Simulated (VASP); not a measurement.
# Cu3Pd (Pm-3m) in VASP: further runs

The runs below take Cu3Pd through single point, with PBEsol.

Program: VASP 6.6.1. These are calculated values, not measurements. Logs are shortened: lines on timing, memory, paths and dates and some standing lists are left out, and cuts for length are marked.

### Step 1. The cell of the first run

Symmetry: Pm-3m, No. 221, cubic system. Conventional cell: a = 3.640 Å, b = 3.640 Å, c = 3.640 Å, α = 90.00°, β = 90.00°, γ = 90.00°. Cu (site symmetry 4/mmm) has 8 Cu at 2.57 Å and 4 Pd at 2.57 Å within 3.4 Å. Pd (site symmetry m-3m) has 12 Cu at 2.57 Å within 3.4 Å.

### Step 2. Single point, PBEsol

The input, INCAR:

```
PREC = Accurate
ENCUT = 520
EDIFF = 1E-6
ISMEAR = 1
SIGMA = 0.1
LREAL = False
LASPH = True
NELM = 80
ALGO = Normal
ISIF = 2
LWAVE = False
LCHARG = True
GGA = PS
LELF = True
LVHAR = True
NBANDS = 30
```

The input, KPOINTS:

```
Automatic mesh
0
Gamma
  6 6 6
```

The input, POSCAR:

```
Cu3Pd
1.0
    3.6401290217      0.0000000000      0.0000000000
    0.0000000000      3.6401290217      0.0000000000
    0.0000000000      0.0000000000      3.6401290217
Cu Pd
3 1
Direct
    0.0000000000      0.5000000000      0.5000000000
    0.5000000000      0.0000000000      0.5000000000
    0.5000000000      0.5000000000      0.0000000000
    0.0000000000      0.0000000000      0.0000000000
```

Potentials or basis: VASP PAW PBE potentials, release 64 (Cu, Pd).

Run with:

```
$ cat potpaw_PBE.64/Cu/POTCAR potpaw_PBE.64/Pd/POTCAR > POTCAR
$ mpirun -np 1 vasp_std > vasp.out
```

OUTCAR:

```text
PREC = Accurate
   ENCUT = 520
   EDIFF = 1E-6
   ISMEAR = 1
   LREAL = False
   LASPH = True
   NELM = 80
   ISIF = 2
   GGA = PS

 ion  position               nearest neighbor table
   1  0.000  0.500  0.500-   2 2.57   3 2.57   4 2.57   3 2.57   4 2.57   2 2.57   4 2.57   4 2.57
                             2 2.57   3 2.57   3 2.57   2 2.57
   2  0.500  0.000  0.500-   1 2.57   3 2.57   4 2.57   3 2.57   4 2.57   1 2.57   3 2.57   3 2.57
                             1 2.57   4 2.57   4 2.57   1 2.57
   3  0.500  0.500  0.000-   1 2.57   2 2.57   4 2.57   1 2.57   2 2.57   2 2.57   4 2.57   2 2.57
                             1 2.57   4 2.57   1 2.57   4 2.57
   4  0.000  0.000  0.000-   1 2.57   2 2.57   3 2.57   1 2.57   2 2.57   1 2.57   3 2.57   1 2.57
                             2 2.57   3 2.57   2 2.57   3 2.57

  LATTYP: Found a simple cubic cell.
 ALAT       =     3.6401290217

  Lattice vectors:

 A1 = (   3.6401290217,   0.0000000000,   0.0000000000)
 A2 = (   0.0000000000,   3.6401290217,   0.0000000000)
 A3 = (   0.0000000000,   0.0000000000,   3.6401290217)

Analysis of symmetry for initial positions (statically):
=====================================================================
 Subroutine PRICEL returns:
 Original cell was already a primitive cell.

 Routine SETGRP: Setting up the symmetry group for a
 simple cubic supercell.

 Subroutine GETGRP returns: Found 48 space group operations
 (whereof 48 operations were pure point group operations)
 out of a pool of 48 trial point group operations.

The static configuration has the point symmetry O_h .

Analysis of symmetry for dynamics (positions and initial velocities):
=====================================================================
 Subroutine PRICEL returns:
 Original cell was already a primitive cell.

 Routine SETGRP: Setting up the symmetry group for a
 simple cubic supercell.

 Subroutine GETGRP returns: Found 48 space group operations
 (whereof 48 operations were pure point group operations)
 out of a pool of 48 trial point group operations.

The dynamic configuration has the point symmetry O_h .

 Subroutine INISYM returns: Found 48 space group operations
 (whereof 48 operations are pure point group operations),
 and found     1 'primitive' translations

----------------------------------------------------------------------------------------
[... 91 lines left out ...]
   NELM   =     80;   NELMIN=  2; NELMDL= -5     # of ELM steps
   EDIFF  = 0.1E-05   stopping-criterion for ELM
   LREAL  =      F    real-space projection
   EDIFFG = 0.1E-04   stopping-criterion for IOM
   NSW    =      0    number of steps for IOM
   IBRION =     -1    ionic relax: 0-MD 1-quasi-New 2-CG
   NFREE  =      0    steps in history (QN), initial steepest desc. (CG)
   ISIF   =      2    stress and relaxation
   ISYM   =      2    0-nonsym 1-usesym 2-fastsym
   POTIM  = 0.5000    time-step for ionic-motion
   TEBEG  =    0.0;   TEEND  =   0.0 temperature during run
   PSTRESS=    0.0 pullay stress
   NELECT =      43.0000    total number of electrons
   NUPDOWN=      -1.0000    fix difference up-down
   EMIN   =  10.00;   EMAX   =-10.00  energy-range for DOS
   EFERMI =   0.00;   METHOD = LEGACY
   ISMEAR =     1;   SIGMA  =   0.10  broadening in eV -4-tet -1-fermi 0-gaus
   EFERMI_NEDOS =   21; number of points for ismear=-14 and -15
   IALGO  =     38    algorithm
   IMIX   =      4    mixing-type and parameters
     AMIX     =   0.40;   BMIX     =  1.00
     AMIX_MAG =   1.60;   BMIX_MAG =  1.00
  volume/ion in A,a.u.               =      12.06        81.37
  Fermi-wavevector in a.u.,A,eV,Ry     =   1.575606  2.977463 33.776916  2.482533
  Thomas-Fermi vector in A             =   2.676564
   LORBIT       =      0    0 simple, 1 ext, 2 COOP (PROOUT), +10 PAW based schemes
   GGA     = PS    functional components
   LHFCALC =     F    Hartree Fock is set to
   AEXX    =    0.0000 exact exchange contribution
   IVDW    =     0    specifies the selected vdW correction
   LEPSILON=     F    determine dielectric tensor
   LRPA    =     F    only Hartree local field effects (RPA)
 non-spin polarized calculation
 Methfessel and Paxton  Order N= 1 SIGMA  =   0.10
  energy-cutoff  :      520.00
  volume of cell :       48.23
 maximum number of plane-waves:      1328
 NGX is ok and might be reduce to    28
   NGX = 13   NGY = 13   NGZ = 13

 number of electron      43.0000010 magnetization

 Free energy of the ion-electron system (eV)
  ---------------------------------------------------
  ext. energy  EPLUGINS =         0.00000000
  ---------------------------------------------------
  free energy    TOTEN  =       -19.28664533 eV

  energy without entropy =      -19.28600532  energy(sigma->0) =      -19.28643199

 E-fermi :   8.4487     XC(G=0): -13.2706

 val. band max:        8.3803730298   @ k =   0.5000   0.5000   0.3333
 cond. band min:       8.4801683190   @ k =   0.5000   0.5000   0.1667
 fundamental gap:      0.0997952892
 Fermi energy:         8.4487191594

 k-point     1 :       0.0000    0.0000    0.0000
  band No.  band energies     occupation
      1      -0.4887      2.00000
      2       3.0411      2.00000
      3       3.0411      2.00000
      4       3.8175      2.00000
      5       3.8175      2.00000
      6       3.8175      2.00000
[... 649 lines left out ...]
     29      28.2675      0.00000
     30      28.2686      0.00000

------------------------ aborting loop because EDIFF is reached ----------------------------------------

  FORCE on cell =-STRESS in cart. coord.  units (eV):
  Direction    XX          YY          ZZ          XY          YZ          ZX
  --------------------------------------------------------------------------------------
  -------------------------------------------------------------------------------------
  Total        0.6983810      0.6983810      0.6983810     -0.0000000      0.0000000      0.0000000
  in kB       23.1981125     23.1981125     23.1981125     -0.0000000      0.0000000      0.0000000
  external PRESSURE =      23.1981125 kB  Pullay stress =       0.0000000 kB

 VOLUME and BASIS-vectors are now :
 -----------------------------------------------------------------------------
  energy-cutoff  :      520.00
  volume of cell :       48.23
      direct lattice vectors                 reciprocal lattice vectors
     3.640129022  0.000000000  0.000000000     0.274715537  0.000000000  0.000000000
     0.000000000  3.640129022  0.000000000     0.000000000  0.274715537  0.000000000
     0.000000000  0.000000000  3.640129022     0.000000000  0.000000000  0.274715537

 POSITION                                       TOTAL-FORCE (eV/Angst)
 -----------------------------------------------------------------------------------
      0.00000      1.82006      1.82006         0.000000      0.000000      0.000000
      1.82006      0.00000      1.82006         0.000000      0.000000      0.000000
      1.82006      1.82006      0.00000         0.000000      0.000000      0.000000
      0.00000      0.00000      0.00000         0.000000      0.000000      0.000000
 -----------------------------------------------------------------------------------
    total drift:                                0.000000      0.000000      0.000000

  FREE ENERGIE OF THE ION-ELECTRON SYSTEM (eV)
  ---------------------------------------------------
  free  energy   TOTEN  =       -19.2866453282 eV

  energy  without entropy=      -19.2860053161  energy(sigma->0) =      -19.28643199
```

stdout:

```text
POSCAR found type information on POSCAR CuPd
 POSCAR found :  2 types and       4 ions
 scaLAPACK will be used
 -----------------------------------------------------------------------------
|                                                                             |
|                                                                             |
|     You enforced a specific xc type in the INCAR file but a different       |
|     I HOPE YOU KNOW WHAT YOU ARE DOING!                                     |
|                                                                             |
 -----------------------------------------------------------------------------

 LDA part: xc-table for (Slater+PW92), standard interpolation
 POSCAR, INCAR and KPOINTS ok, starting setup
 FFT: planning ... GRIDC
 FFT: planning ... GRID_SOFT
 FFT: planning ... GRID
 WAVECAR not read
 entering main loop
```

It took 20 s on 1 thread of Intel Xeon Platinum 8488C (Sapphire Rapids), shared host; peak memory 0.17 GiB.

What came out:

```yaml
Free_energy: -19.2866 eV
Pressure: 2.3 GPa
```

Levels at points of the mesh, in eV from the Fermi level:
| k point | band 17 | band 18 | band 19 | band 20 | band 21 | band 22 | band 23 | band 24 | band 25 | band 26 |
| --- | --- | --- | --- | --- | --- | --- | --- | --- | --- | --- |
| (0.00, 0.00, 0.00) | -0.85 | -0.85 | -0.40 | -0.40 | -0.40 | 2.05 | 2.05 | 2.05 | 8.53 | 8.69 |
| (0.50, 0.00, 0.00) | -1.92 | -1.67 | -1.56 | -1.23 | -1.22 | -0.42 | 7.14 | 7.14 | 7.36 | 7.36 |
| (0.50, 0.50, 0.00) | -1.96 | -1.93 | -1.65 | -1.65 | 0.05 | 0.05 | 1.17 | 1.30 | 9.52 | 10.90 |
| (0.50, 0.50, 0.50) | -0.91 | -0.91 | -0.91 | -0.76 | -0.76 | -0.25 | -0.25 | -0.25 | 5.15 | 5.15 |

Caveat: the PAW data sets were made with another functional, which shifts forces and pressure a little.

### Step 3. Single point, PBEsol

This run uses another cell than the first one, of 12.56 Å³/atom, 1.042 times its volume.

The input, INCAR:

```
SYSTEM = Cu3Pd
  PREC = Accurate
  ENCUT = 520
  EDIFF = 1E-6
  ISMEAR = 1
  SIGMA = 0.1
  LREAL = .FALSE.
  LASPH = .TRUE.
  NELM = 80
  ALGO = Normal
  ISIF = 2
  LWAVE = .FALSE.
  LCHARG = .TRUE.
  GGA = PS
  LELF = .TRUE.
  LVHAR = .TRUE.
  NBANDS = 30
```

The input, KPOINTS:

```
Automatic mesh
0
G
  6 6 6
  0 0 0
```

The input, POSCAR:

```
Cu3Pd
1.0
    3.6900000000      0.0000000000      0.0000000000
    0.0000000000      3.6900000000      0.0000000000
    0.0000000000      0.0000000000      3.6900000000
Cu Pd
3 1
Direct
    0.0000000000      0.5000000000      0.5000000000
    0.5000000000      0.0000000000      0.5000000000
    0.5000000000      0.5000000000      0.0000000000
    0.0000000000      0.0000000000      0.0000000000
```

Potentials or basis: VASP PAW PBE potentials, release 64 (Cu, Pd).

Run with:

```
$ cat potpaw_PBE.64/Cu/POTCAR potpaw_PBE.64/Pd/POTCAR > POTCAR
$ mpirun -np 1 vasp_std > vasp.out
```

Wall time 22 s (1 thread of Intel Xeon Platinum 8488C (Sapphire Rapids), shared host); peak memory 0.17 GiB.

Results (log left out):

| Quantity | Value |
| --- | --- |
| Free energy | -19.2713 eV |
| Pressure | -4.7 GPa |

Levels at points of the mesh, in eV from the Fermi level:
| k point | band 17 | band 18 | band 19 | band 20 | band 21 | band 22 | band 23 | band 24 | band 25 | band 26 |
| --- | --- | --- | --- | --- | --- | --- | --- | --- | --- | --- |
| (0.00, 0.00, 0.00) | -0.83 | -0.83 | -0.41 | -0.41 | -0.41 | 2.08 | 2.08 | 2.08 | 8.25 | 8.32 |
| (0.50, 0.00, 0.00) | -1.84 | -1.60 | -1.49 | -1.19 | -1.18 | -0.43 | 6.97 | 6.97 | 7.17 | 7.17 |
| (0.50, 0.50, 0.00) | -1.87 | -1.85 | -1.59 | -1.59 | 0.03 | 0.03 | 1.10 | 1.23 | 9.30 | 10.62 |
| (0.50, 0.50, 0.50) | -0.89 | -0.89 | -0.81 | -0.74 | -0.74 | -0.15 | -0.15 | -0.15 | 4.89 | 4.89 |

Caveat: the PAW data sets were made with another functional, which shifts forces and pressure a little.

### Step 4. Single point, PBEsol

This run uses another cell than the first one, of 13.06 Å³/atom, 1.083 times its volume.

The input, INCAR:

```
  ALGO = Normal
  EDIFF = 1E-6
  ENCUT = 520
  GGA = PS
  ISIF = 2
  ISMEAR = 1
  LASPH = True
  LCHARG = False
  LREAL = False
  LWAVE = False
  NBANDS = 30
  NELM = 80
  PREC = Accurate
  SIGMA = 0.1
```

The input, KPOINTS:

```
k-points
0
Gamma
  6 6 6
```

The input, POSCAR:

```
Cu3Pd
1.0
    3.7385582001      0.0000000000      0.0000000000
    0.0000000000      3.7385582001      0.0000000000
    0.0000000000      0.0000000000      3.7385582001
Cu Pd
3 1
Direct
    0.0000000000      0.5000000000      0.5000000000
    0.5000000000      0.0000000000      0.5000000000
    0.5000000000      0.5000000000      0.0000000000
    0.0000000000      0.0000000000      0.0000000000
```

Run with:

```
$ cat potpaw_PBE.64/Cu/POTCAR potpaw_PBE.64/Pd/POTCAR > POTCAR
$ mpirun -np 1 vasp_std > vasp.out
```

Wall time 22 s (1 thread of Intel Xeon Platinum 8488C (Sapphire Rapids), shared host); peak memory 0.17 GiB.

It converged, with:

```yaml
Free_energy: -19.1796 eV
Pressure: -10.0 GPa
```

Levels at points of the mesh, in eV from the Fermi level:
| k point | band 18 | band 19 | band 20 | band 21 | band 22 | band 23 | band 24 | band 25 |
| --- | --- | --- | --- | --- | --- | --- | --- | --- |
| (0.00, 0.00, 0.00) | -0.82 | -0.42 | -0.42 | -0.42 | 2.09 | 2.09 | 2.09 | 7.97 |
| (0.50, 0.00, 0.00) | -1.55 | -1.44 | -1.16 | -1.15 | -0.44 | 6.80 | 6.80 | 6.98 |
| (0.50, 0.50, 0.00) | -1.78 | -1.53 | -1.53 | 0.01 | 0.01 | 1.04 | 1.16 | 9.09 |
| (0.50, 0.50, 0.50) | -0.88 | -0.74 | -0.74 | -0.69 | -0.06 | -0.06 | -0.06 | 4.65 |

Caveat: the PAW data sets were made with another functional, which shifts forces and pressure a little.

### Step 5. Single point, PBEsol

This run uses another cell than the first one, of 13.57 Å³/atom, 1.125 times its volume.

The input, INCAR:

```
PREC     = Accurate       # precision mode
ENCUT    = 520            # plane-wave cutoff, eV
EDIFF    = 1E-7           # SCF threshold, eV
ISMEAR   = 1              # smearing method
SIGMA    = 0.1            # smearing width, eV
LREAL    = False          # projectors in reciprocal space
LASPH    = True           # aspherical terms in the spheres
NELM     = 100            # most SCF steps
ALGO     = Normal         # electronic algorithm
ISIF     = 2              # what is computed and relaxed
LWAVE    = False          # write WAVECAR
LCHARG   = False          # write CHGCAR
GGA      = PS             # functional
NBANDS   = 30             # bands
```

The input, KPOINTS:

```
Automatic mesh
0
Gamma
  6 6 6
```

The input, POSCAR:

```
Cu3Pd
1.0
    3.7858867459      0.0000000000      0.0000000000
    0.0000000000      3.7858867459      0.0000000000
    0.0000000000      0.0000000000      3.7858867459
Cu Pd
3 1
Direct
    0.0000000000      0.5000000000      0.5000000000
    0.5000000000      0.0000000000      0.5000000000
    0.5000000000      0.5000000000      0.0000000000
    0.0000000000      0.0000000000      0.0000000000
```

Run with:

```
$ cat potpaw_PBE.64/Cu/POTCAR potpaw_PBE.64/Pd/POTCAR > POTCAR
$ mpirun -np 1 vasp_std > vasp.out
```

It took 24 s on 1 thread of Intel Xeon Platinum 8488C (Sapphire Rapids), shared host; peak memory 0.17 GiB.

The run converged. Its results:

```
Free energy : -19.0298 eV
Pressure    : -14.0 GPa
```

Levels at points of the mesh, in eV from the Fermi level:
```
           k point  band 18  band 19  band 20  band 21  band 22  band 23  band 24  band 25
(0.00, 0.00, 0.00)    -0.81    -0.43    -0.43    -0.43     2.10     2.10     2.10     7.65
(0.50, 0.00, 0.00)    -1.50    -1.39    -1.13    -1.12    -0.46     6.65     6.65     6.81
(0.50, 0.50, 0.00)    -1.72    -1.48    -1.48    -0.01    -0.01     0.97     1.10     8.89
(0.50, 0.50, 0.50)    -0.87    -0.73    -0.73    -0.57     0.01     0.01     0.01     4.43
```

Caveat: the PAW data sets were made with another functional, which shifts forces and pressure a little.

(Continued in part 2 of 2.)
